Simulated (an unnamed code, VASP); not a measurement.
# TaC in two plane-wave programs, part 2 of 2

Aim: how closely do two programs agree when they are given the same cell, functional and k mesh? The cell is taken from a series of runs on this material, whose earlier steps may have relaxed, scaled, displaced or heated it; both programs get it as it stands.

VASP 6.6.1 and the unnamed code.

So far: The starting structure; VASP: zone-centre phonons, LDA, pair 1; the unnamed code: zone-centre phonons, LDA, pair 1; Comparison.

**5. VASP: zone-centre phonons, LDA, pair 2**

Level of this step: LDA; plane waves and PAW (C, Ta_pv) (VASP).

Second derivatives magnify differences that forces hide, and they need a tight electronic threshold. The cell compared in this pair holds 19.78 Å³, against 19.35 Å³ for the pair before.

Input file INCAR:

```
SYSTEM = TaC
PREC = Accurate
ENCUT = 600
EDIFF = 1E-08
NELM = 120
ISMEAR = 1
SIGMA = 0.2
LREAL = .FALSE.
ALGO = Normal
GGA = PW92
NBANDS = 13
LASPH = .TRUE.
LORBIT = 11
LWAVE = .FALSE.
LCHARG = .FALSE.
ISIF = 2
IBRION = 8
GGA_COMPAT = .FALSE.
KPAR = 2
```

Input file POSCAR:

```
TaC
1.0
    0.0000000000      2.1463910925      2.1463910925
    2.1463910925      0.0000000000      2.1463910925
    2.1463910925      2.1463910925      0.0000000000
C Ta
1 1
Direct
    0.5000000000      0.5000000000      0.5000000000
    0.0000000000      0.0000000000      0.0000000000
```

Input file KPOINTS:

```
Automatic mesh
0
Gamma
16 16 16
0 0 0
```

Potentials, in the order of the species: C and Ta_pv (LDA family, release 64).

Launch:

```bash
> mpirun -np 2 vasp_std
```

Numbers of over 12 decimals in the logs are rounded to 6 here.

Output:

```text
[banner, memory and clock lines left out]
running    2 mpi-ranks, on    1 nodes
[...]
[... a notice as in an earlier step ...]

 LDA part: xc-table for (Slater(with rela. corr.)+PW92), standard interpolation
 POSCAR, INCAR and KPOINTS ok, starting setup
[...]
entering main loop
       N       E                     dE             d eps       ncg     rms          rms(c)
DAV:   1     0.884773924330E+02    0.88477E+02   -0.87467E+03  3770   0.128E+03
DAV:   2    -0.246213600022E+02   -0.11310E+03   -0.10782E+03  4490   0.326E+02
DAV:   3    -0.275848619477E+02   -0.29635E+01   -0.29338E+01  4653   0.468E+01
DAV:   4    -0.276066837003E+02   -0.21822E-01   -0.21801E-01  4223   0.425E+00
[...]
DAV:  13    -0.240984421670E+02    0.14515E-06   -0.15973E-07  4586   0.399E-03    0.349E-03
DAV:  14    -0.240984421250E+02    0.41965E-07   -0.11899E-07  4420   0.235E-03    0.188E-04
DAV:  15    -0.240984421241E+02    0.93178E-09   -0.32706E-09  2575   0.523E-04
   1 F= -.24098442E+02 E0= -.24099059E+02  d E =0.185005E-02
[...]
RMM:  12    -0.123139386147E+00   -0.18545E-07   -0.10868E-07 17033   0.601E-05    0.668E-07
RMM:  13    -0.123139387676E+00   -0.15293E-08   -0.10062E-07 12247   0.530E-05    0.459E-07
RMM:  14    -0.123139386821E+00    0.85477E-09   -0.97374E-08  9677   0.514E-05    0.895E-07
 first order change of Fermi-energy   0.20471E-03
 force on displaced ion       1 direction 1 : -18.493   0.000   0.000
 Linear response progress:
  Degree of freedom:   2/  2
       N       E                     dE             d eps       ncg     rms          rms(c)
RMM:   1    -0.135361850454E+00   -0.13536E+00    0.10770E+01  9429   0.256E+01
RMM:   2    -0.165238638268E+00   -0.29877E-01   -0.27284E-02 14336   0.154E+00    0.123E-01
RMM:   3    -0.164278548867E+00    0.96009E-03   -0.13990E-03 16407   0.272E-01    0.611E-02
RMM:   4    -0.163585370587E+00    0.69318E-03   -0.22988E-04 17479   0.111E-01    0.209E-02
[...]
RMM:  14    -0.163381481594E+00   -0.19505E-07   -0.35772E-08 16066   0.796E-05    0.361E-06
RMM:  15    -0.163381513016E+00   -0.31422E-07   -0.28192E-08 17070   0.706E-05    0.174E-06
RMM:  16    -0.163381517991E+00   -0.49743E-08   -0.21988E-08 14625   0.622E-05    0.168E-06
 first order change of Fermi-energy   0.91478E-04
 force on displaced ion       2 direction 1 : -18.494   0.000   0.000
 Linear response finished
```

OUTCAR, selected parts (step 5):

```text
  Total        4.6381738      4.6381738      4.6381738      0.0000000      0.0000000      0.0000000
  in kB      375.7517657    375.7517657    375.7517657      0.0000000      0.0000000      0.0000000
  external PRESSURE =     375.7517657 kB  Pullay stress =       0.0000000 kB

 POSITION                                       TOTAL-FORCE (eV/Angst)
 -----------------------------------------------------------------------------------
      2.14639      2.14639      2.14639        -0.000000      0.000000     -0.000000
      0.00000      0.00000      0.00000         0.000000     -0.000000      0.000000
 -----------------------------------------------------------------------------------
    total drift:                                0.000000     -0.000000     -0.000000

[... 1 part as in an earlier step ...]

[... 1 further part left out ...]
```

**6. The unnamed code: zone-centre phonons, LDA, pair 2**

The same cell, functional (in two slightly different forms), mesh and smearing now go to the unnamed code, which takes its cutoff from its data sets.

The cell is taken from a series of runs on this material, whose earlier steps may have relaxed, scaled, displaced or heated it; both programs get it as it stands.

Input file input.yaml:

```yaml
crystal:
  lattice:
    - [0.0, 2.1463910925, 2.1463910925]
    - [2.1463910925, 0.0, 2.1463910925]
    - [2.1463910925, 2.1463910925, 0.0]
  atoms:
    - { symbol: C, position: [0.5, 0.5, 0.5] }
    - { symbol: Ta, position: [0.0, 0.0, 0.0] }
kpoints:
  mp_grid: { grid: [16, 16, 16] }
hamiltonian:
  xc: lda
  pseudopotentials: { kind: paw, paw: { folder: soft_1 }, xc_functional: pbe }
scf:
  occupations: { method: methfessel_paxton, width: 0.2 }
output:
  eigenvalues: true
phonons:
  method: dfpt
```

Launch:

```bash
> dft run input.yaml --threads 4 --pin off --max-ram 10240MiB --backend cpu --events-out ev --progress --plain --runs-dir out
```

Output:

```text
[...]
Crystal: 2 atoms, lattice volume = 19.777 Å³
Basis set: ecut = 420 eV, 387 PW (Γ), exchange–correlation on 48×48×48 points (8 copies of the dense FFT grid, shifted against one another)
Bands: 13, of which v1, the nominal top of the filled ones, is band 9 counted from 1 (8 counted from 0)
Symmetry: 48 space group operations
k-points: 349 of 4096 (irreducible under 8 space group operations, time reversal used)
[...]
k-point 2: bands = [... 5 lower, 18.7928, 19.3122, 19.3122, 21.2493, 21.2493, 22.4011, 25.2715, 25.2715, ... 4 higher]
  k-point 348: bands = [... 5 lower, 16.2960, 16.8344, 16.8344, 23.8776, 23.8776, 26.8844, 27.9724, 29.8168, ... 4 higher]
[...]
ASR residual: 1.524e-4 → 0.000e0 eV/Å²; symmetrization residual: 5.981e-7 eV/Å²
  ASR residual per site (eV/Å²): 1.52e-4 5.72e-5
  Γ frequencies (cm⁻¹): 0.00 0.00 0.00 666.72 666.72 666.72
[...]
[key lines of the parts left out:]
SCF converged after 8 iterations
Free energy (F): -9927.555536 eV
Fermi energy:    22.003092 eV
```

Elapsed: 6.7 s, on 4 threads of AMD EPYC 7B13 (Zen 3), shared host; peak memory 0.62 GiB.

**7. Side by side**

What differs besides the data sets and the points named for the pairs above, as far as they apply: the data sets hold 17 valence electrons in the unnamed code (on its PAW soft_1 files) and 15 in VASP. Total energies have different zeros and are not compared.

Both answers:

```csv
quantity,unnamed code,VASP,difference
optical mode 1 to 3 (cm⁻¹),666.7,668.2,-0.22 %
```

Modes are paired by rising frequency, not by their patterns, so a pair may set unlike modes beside each other; they are those without the splitting of longitudinal modes.

**8. The unnamed code: zone-centre phonons, LDA, pair 3**

Second derivatives magnify differences that forces hide, and they need a tight electronic threshold. The cell compared in this pair holds 20.21 Å³, against 19.78 Å³ for the pair before.

The cell is taken from a series of runs on this material, whose earlier steps may have relaxed, scaled, displaced or heated it; both programs get it as it stands.

input.yaml, the sections that differ from step 6:

```yaml
crystal:
  lattice:
    - [0.0, 2.161833286, 2.161833286]
    - [2.161833286, 0.0, 2.161833286]
    - [2.161833286, 2.161833286, 0.0]
  atoms:
    - { symbol: C, position: [0.5, 0.5, 0.5] }
    - { symbol: Ta, position: [0.0, 0.0, 0.0] }
# kpoints, hamiltonian, scf, output, phonons: as in step 6
```

Output:

```text
[...]
Crystal: 2 atoms, lattice volume = 20.207 Å³
Basis set: ecut = 420 eV, 411 PW (Γ), exchange–correlation on 48×48×48 points (8 copies of the dense FFT grid, shifted against one another)
Bands: 13, of which v1, the nominal top of the filled ones, is band 9 counted from 1 (8 counted from 0)
Symmetry: 48 space group operations
k-points: 349 of 4096 (irreducible under 8 space group operations, time reversal used)
[...]
k-point 2: bands = [... 5 lower, 18.3553, 18.8703, 18.8703, 20.7737, 20.7737, 21.8945, 24.6930, 24.6930, ... 4 higher]
  k-point 348: bands = [... 5 lower, 15.8930, 16.3860, 16.3860, 23.3332, 23.3332, 26.2304, 27.2719, 29.0458, ... 4 higher]
[...]
ASR residual: 1.453e-4 → 0.000e0 eV/Å²; symmetrization residual: 1.795e-6 eV/Å²
  ASR residual per site (eV/Å²): 1.45e-4 5.06e-5
  Γ frequencies (cm⁻¹): 0.00 0.00 0.00 642.83 642.83 642.83
[...]
[key lines of the parts left out:]
SCF converged after 8 iterations
Free energy (F): -9927.637146 eV
Fermi energy:    21.506438 eV
```

It took 6.8 s on 4 threads of AMD EPYC 7B13 (Zen 3), shared host; peak memory 0.63 GiB.

**9. VASP: zone-centre phonons, LDA, pair 3**

The same cell, functional (in two slightly different forms), mesh and smearing now go to VASP, with its own data sets.

INCAR is that of step 5.

Input file POSCAR:

```
TaC
1.0
    0.0000000000      2.1618332860      2.1618332860
    2.1618332860      0.0000000000      2.1618332860
    2.1618332860      2.1618332860      0.0000000000
C Ta
1 1
Direct
    0.5000000000      0.5000000000      0.5000000000
    0.0000000000      0.0000000000      0.0000000000
```

KPOINTS is that of step 5.

Launch:

```bash
> mpirun -np 2 vasp_std
```

Output:

```text
[... set-up lines as in an earlier step ...]
 entering main loop
       N       E                     dE             d eps       ncg     rms          rms(c)
DAV:   1     0.854913483300E+02    0.85491E+02   -0.86245E+03  3770   0.127E+03
DAV:   2    -0.248138492548E+02   -0.11031E+03   -0.10526E+03  4445   0.320E+02
DAV:   3    -0.276669513567E+02   -0.28531E+01   -0.28182E+01  4680   0.460E+01
DAV:   4    -0.276871759385E+02   -0.20225E-01   -0.20217E-01  4105   0.419E+00
[...]
DAV:  13    -0.241854850247E+02    0.16777E-06   -0.18211E-07  4606   0.407E-03    0.345E-03
DAV:  14    -0.241854849829E+02    0.41788E-07   -0.12029E-07  4405   0.239E-03    0.188E-04
DAV:  15    -0.241854849821E+02    0.81013E-09   -0.30876E-09  2450   0.515E-04
   1 F= -.24185485E+02 E0= -.24186165E+02  d E =0.204093E-02
 Linear response reoptimize wavefunctions to high precision
DAV:   1    -0.241854849822E+02   -0.55934E-10   -0.21479E-10  2920   0.123E-04
 Linear response DOF=           2
 Linear response progress:
  Degree of freedom:   1/  2
[...]
RMM:  11    -0.122587599110E+00   -0.43338E-07   -0.40088E-08 17532   0.429E-05    0.227E-06
RMM:  12    -0.122587620066E+00   -0.20956E-07   -0.24306E-08 17105   0.273E-05    0.763E-07
RMM:  13    -0.122587622439E+00   -0.23737E-08   -0.28843E-08 11964   0.199E-05    0.375E-07
 first order change of Fermi-energy   0.18176E-03
 force on displaced ion       1 direction 1 : -17.187   0.000   0.000
 Linear response progress:
  Degree of freedom:   2/  2
       N       E                     dE             d eps       ncg     rms          rms(c)
RMM:   1    -0.136504005002E+00   -0.13650E+00    0.10783E+01  9416   0.257E+01
RMM:   2    -0.166180562574E+00   -0.29677E-01   -0.27799E-02 14358   0.156E+00    0.122E-01
RMM:   3    -0.165209754749E+00    0.97081E-03   -0.13719E-03 16421   0.266E-01    0.604E-02
RMM:   4    -0.164514758714E+00    0.69500E-03   -0.22669E-04 17532   0.111E-01    0.210E-02
[...]
RMM:  14    -0.164308265122E+00   -0.11301E-07   -0.55549E-08 15688   0.451E-05    0.372E-06
RMM:  15    -0.164308295670E+00   -0.30549E-07   -0.38116E-08 16607   0.361E-05    0.194E-06
RMM:  16    -0.164308299485E+00   -0.38147E-08   -0.23253E-08 13635   0.274E-05    0.196E-06
 first order change of Fermi-energy   0.13379E-03
 force on displaced ion       2 direction 1 : -17.191   0.000   0.000
 Linear response finished
```

Parts of OUTCAR (step 9):

```text
  Total        3.4121877      3.4121877      3.4121877     -0.0000000     -0.0000000      0.0000000
  in kB      270.5496025    270.5496025    270.5496025     -0.0000000     -0.0000000      0.0000000
  external PRESSURE =     270.5496025 kB  Pullay stress =       0.0000000 kB

 POSITION                                       TOTAL-FORCE (eV/Angst)
 -----------------------------------------------------------------------------------
      2.16183      2.16183      2.16183         0.000000      0.000000      0.000000
      0.00000      0.00000      0.00000         0.000000      0.000000     -0.000000
 -----------------------------------------------------------------------------------
    total drift:                                0.000000     -0.000000     -0.000000

[... 1 part as in an earlier step ...]

[... 1 further part left out ...]
```

**10. Differences**

What differs besides the data sets and the points named for the pairs above, as far as they apply: the data sets hold 17 valence electrons in the unnamed code (on its PAW soft_1 files) and 15 in VASP. Total energies have different zeros and are not compared.

Both answers:

```csv
quantity,unnamed code,VASP,difference
optical mode 1 to 3 (cm⁻¹),642.8,644.2,-0.21 %
```

Modes are paired by rising frequency, not by their patterns, so a pair may set unlike modes beside each other; they are those without the splitting of longitudinal modes.

**11. Summary of results**

```
r.m.s. difference of the optical zone-centre modes, each program's sorted by frequency (zone-centre phonons, LDA, pair 1) : 1.6 cm⁻¹
r.m.s. difference of the optical zone-centre modes, each program's sorted by frequency (zone-centre phonons, LDA, pair 2) : 1.5 cm⁻¹
r.m.s. difference of the optical zone-centre modes, each program's sorted by frequency (zone-centre phonons, LDA, pair 3) : 1.3 cm⁻¹
```

**Reading.** The r.m.s. difference of the optical zone-centre modes, each program's sorted by frequency is 1.6 cm⁻¹ (zone-centre phonons, LDA, pair 1). The data sets hold unlike numbers of valence electrons (17 in the unnamed code and 15 in VASP), so part of the differences may come from the potentials. Such differences can come from data sets, numerical settings and the points named under the comparisons, not from the functional's error against experiment.

[Lines on the potential files, build, host, timing and source positions are cut from VASP's logs without a mark.]

[Logs are printed without paths, hosts, clocks, repeated set-up lines and the standing remarks that a program may print on its own settings, such as how far it seeks lower states.]

[Hosts, paths, dates, database ids (printed as entryN), source tags and the programs' standing remarks are cut or masked in the printed files.]

[VASP runs that did not converge can be left out without a line of their own.]
